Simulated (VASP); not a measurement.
# YSb (Fm-3m) in VASP: notebook, part 2 of 2

VASP 6.6.1. The steps go on from the part before.

## Step 3: Band structure, PBE

POSCAR

```
YSb
1.0
    0.0000000000      3.0950000000      3.0950000000
    3.0950000000      0.0000000000      3.0950000000
    3.0950000000      3.0950000000      0.0000000000
Sb Y
1 1
Direct
    0.0000000000      0.0000000000      0.0000000000
    0.5000000000      0.5000000000      0.5000000000
```

INCAR.step1

```
SYSTEM = YSb
ALGO = Normal ; EDIFF = 1E-7
ENCUT = 500 ; GGA = PE
ISIF = 2 ; ISMEAR = -1
LASPH = .TRUE. ; LCHARG = .TRUE.
LMAXMIX = 4 ; LREAL = .FALSE.
LWAVE = .FALSE. ; NELM = 60
PREC = Accurate ; SIGMA = 0.05
```

KPOINTS.step1

```
k-points
0
G
  8 8 8
  0 0 0
```

INCAR.step2

```
SYSTEM = YSb
ALGO = Normal ; EDIFF = 1E-7
ENCUT = 500 ; GGA = PE
ICHARG = 11 ; ISIF = 2
ISMEAR = 0 ; LASPH = .TRUE.
LCHARG = .FALSE. ; LMAXMIX = 4
LREAL = .FALSE. ; LWAVE = .FALSE.
NELM = 60 ; PREC = Accurate
SIGMA = 0.05
```

KPOINTS.step2

```
path GXWKGLUWLK,UX
15
line-mode
reciprocal
 0.0000000000  0.0000000000  0.0000000000  G
 0.5000000000  0.0000000000  0.5000000000  X

 0.5000000000  0.0000000000  0.5000000000  X
 0.5000000000  0.2500000000  0.7500000000  W

 0.5000000000  0.2500000000  0.7500000000  W
 0.3750000000  0.3750000000  0.7500000000  K

 0.3750000000  0.3750000000  0.7500000000  K
 0.0000000000  0.0000000000  0.0000000000  G

 0.0000000000  0.0000000000  0.0000000000  G
 0.5000000000  0.5000000000  0.5000000000  L

 0.5000000000  0.5000000000  0.5000000000  L
 0.6250000000  0.2500000000  0.6250000000  U

 0.6250000000  0.2500000000  0.6250000000  U
 0.5000000000  0.2500000000  0.7500000000  W

 0.5000000000  0.2500000000  0.7500000000  W
 0.5000000000  0.5000000000  0.5000000000  L

 0.5000000000  0.5000000000  0.5000000000  L
 0.3750000000  0.3750000000  0.7500000000  K

 0.6250000000  0.2500000000  0.6250000000  U
 0.5000000000  0.0000000000  0.5000000000  X
```

Potentials or basis: VASP PAW PBE potentials, release 64 (Sb, Y_sv).

Run with:

```
$ cat potpaw_PBE.64/Sb/POTCAR potpaw_PBE.64/Y_sv/POTCAR > POTCAR
$ cp INCAR.step1 INCAR
$ cp KPOINTS.step1 KPOINTS
$ mpirun -np 1 vasp_std > vasp.out
$ cp INCAR.step2 INCAR
$ cp KPOINTS.step2 KPOINTS
$ mpirun -np 1 vasp_std > vasp.out
```

OUTCAR:

```text
SYSTEM = YSb
   EDIFF = 1E-7
   ENCUT = 500
   GGA = PE
   ICHARG = 11
   ISIF = 2
   ISMEAR = 0
   LASPH = .TRUE.
   LREAL = .FALSE.
   NELM = 60
   PREC = Accurate

 ion  position               nearest neighbor table
   1  0.000  0.000  0.000-   2 3.10   2 3.10   2 3.10   2 3.10   2 3.10   2 3.10
   2  0.500  0.500  0.500-   1 3.10   1 3.10   1 3.10   1 3.10   1 3.10   1 3.10

  LATTYP: Found a face centered cubic cell.
 ALAT       =     6.1900000000

  Lattice vectors:

 A1 = (   0.0000000000,   3.0950000000,   3.0950000000)
 A2 = (   3.0950000000,   0.0000000000,   3.0950000000)
 A3 = (   3.0950000000,   3.0950000000,   0.0000000000)

Analysis of symmetry for initial positions (statically):
=====================================================================
 Subroutine PRICEL returns:
 Original cell was already a primitive cell.

 Routine SETGRP: Setting up the symmetry group for a
 face centered cubic supercell.

 Subroutine GETGRP returns: Found 48 space group operations
 (whereof 48 operations were pure point group operations)
 out of a pool of 48 trial point group operations.

The static configuration has the point symmetry O_h .

[... 167 lines left out ...]
      4     -17.7368      2.00000
      5      -4.7081      2.00000
      6       5.8679      0.00000
      7       5.8679      0.00000
      8       5.8679      0.00000
      9       6.2222      0.00000
     10       6.2222      0.00000
     11       6.2222      0.00000
     12       6.8098      0.00000
[... 331 lines left out ...]
 k-point    24 :       0.5000    0.1429    0.6429
  band No.  band energies     occupation
      1     -37.7721      2.00000
      2     -17.8082      2.00000
      3     -17.7785      2.00000
      4     -17.7698      2.00000
      5      -3.4186      2.00000
      6       2.3846      2.00000
      7       3.3080      2.00000
      8       3.3698      2.00000
      9       6.1955      0.00000
     10       7.8370      0.00000
     11       8.3388      0.00000
     12       8.6767      0.00000

 [... further k-points ...]

------------------------ aborting loop because EDIFF is reached ----------------------------------------

  FORCE on cell =-STRESS in cart. coord.  units (eV):
  Direction    XX          YY          ZZ          XY          YZ          ZX
  --------------------------------------------------------------------------------------
  -------------------------------------------------------------------------------------
  Total       -0.1708353     -0.1708353     -0.1708353      0.0000000      0.0000000     -0.0000000
  in kB       -4.6161113     -4.6161113     -4.6161113      0.0000000      0.0000000     -0.0000000
  external PRESSURE =      -4.6161113 kB  Pullay stress =       0.0000000 kB

 VOLUME and BASIS-vectors are now :
 -----------------------------------------------------------------------------
  energy-cutoff  :      500.00
  volume of cell :       59.29
      direct lattice vectors                 reciprocal lattice vectors
     0.000000000  3.095000000  3.095000000    -0.161550889  0.161550889  0.161550889
     3.095000000  0.000000000  3.095000000     0.161550889 -0.161550889  0.161550889
     3.095000000  3.095000000  0.000000000     0.161550889  0.161550889 -0.161550889

 POSITION                                       TOTAL-FORCE (eV/Angst)
 -----------------------------------------------------------------------------------
      0.00000      0.00000      0.00000         0.000000     -0.000000     -0.000000
      3.09500      3.09500      3.09500        -0.000000      0.000000      0.000000
 -----------------------------------------------------------------------------------
    total drift:                               -0.000000     -0.000000      0.000000

  FREE ENERGIE OF THE ION-ELECTRON SYSTEM (eV)
  ---------------------------------------------------
  free  energy   TOTEN  =       -12.4061534222 eV

  energy  without entropy=      -12.4053046352  energy(sigma->0) =      -12.40572903
```

Wall time 44 s (1 thread of AMD EPYC 9R45 (Zen 5), shared host); peak memory 0.25 GiB.

What came out:

| Quantity | Value |
| --- | --- |
| Band gap along the path | none (metal or under the smearing width) |

Levels at the corners of the path, in eV from the Fermi level:
```
point  band 4  band 5  band 6  band 7  band 8  band 9  band 10  band 11  band 12
    Γ  -22.86   -9.83    0.75    0.75    0.75    1.10     1.10     1.10     1.69
    X  -22.89   -8.66   -2.88   -0.73   -0.73   -0.43     2.51     2.90     3.56
    X  -22.89   -8.66   -2.88   -0.73   -0.73   -0.43     2.51     2.90     3.56
    W  -22.89   -8.45   -2.40   -2.40   -2.22    2.34     2.34     2.76     3.56
    W  -22.89   -8.45   -2.40   -2.40   -2.22    2.34     2.34     2.76     3.56
    K  -22.88   -8.48   -2.66   -2.65   -1.32    1.05     3.13     3.50     3.57
    K  -22.88   -8.48   -2.66   -2.65   -1.32    1.05     3.13     3.50     3.57
    Γ  -22.86   -9.83    0.75    0.75    0.75    1.10     1.10     1.10     1.69
    Γ  -22.86   -9.83    0.75    0.75    0.75    1.10     1.10     1.10     1.69
    L  -22.86   -8.37   -4.18   -1.77   -1.77    2.90     2.90     3.15     3.37
    L  -22.86   -8.37   -4.18   -1.77   -1.77    2.90     2.90     3.15     3.37
    U  -22.88   -8.48   -2.66   -2.65   -1.32    1.05     3.13     3.50     3.57
    U  -22.88   -8.48   -2.66   -2.65   -1.32    1.05     3.13     3.50     3.57
    W  -22.89   -8.45   -2.40   -2.40   -2.22    2.34     2.34     2.76     3.56
    W  -22.89   -8.45   -2.40   -2.40   -2.22    2.34     2.34     2.76     3.56
    L  -22.86   -8.37   -4.18   -1.77   -1.77    2.90     2.90     3.15     3.37
    L  -22.86   -8.37   -4.18   -1.77   -1.77    2.90     2.90     3.15     3.37
    K  -22.88   -8.48   -2.66   -2.65   -1.32    1.05     3.13     3.50     3.57
    U  -22.88   -8.48   -2.66   -2.65   -1.32    1.05     3.13     3.50     3.57
    X  -22.89   -8.66   -2.88   -0.73   -0.73   -0.43     2.51     2.90     3.56
```

Caveat: the log is that of the step along the path at fixed density, whose energy, stress, charges and moments have no meaning; spin-orbit coupling is left out, which moves the levels of the heavy elements.

## Step 4: For comparison

An earlier run on the cell as given: functional PBE; potentials or basis VASP PAW PBE potentials, release 64 (Sb, Y_sv); cutoff 520 eV; k mesh 8 × 8 × 8; occupations fermi-dirac, width 0.05 eV; no spin polarisation.

* Pressure: 0.5 GPa
* Band gap on the k mesh: none (metal or under the smearing width)
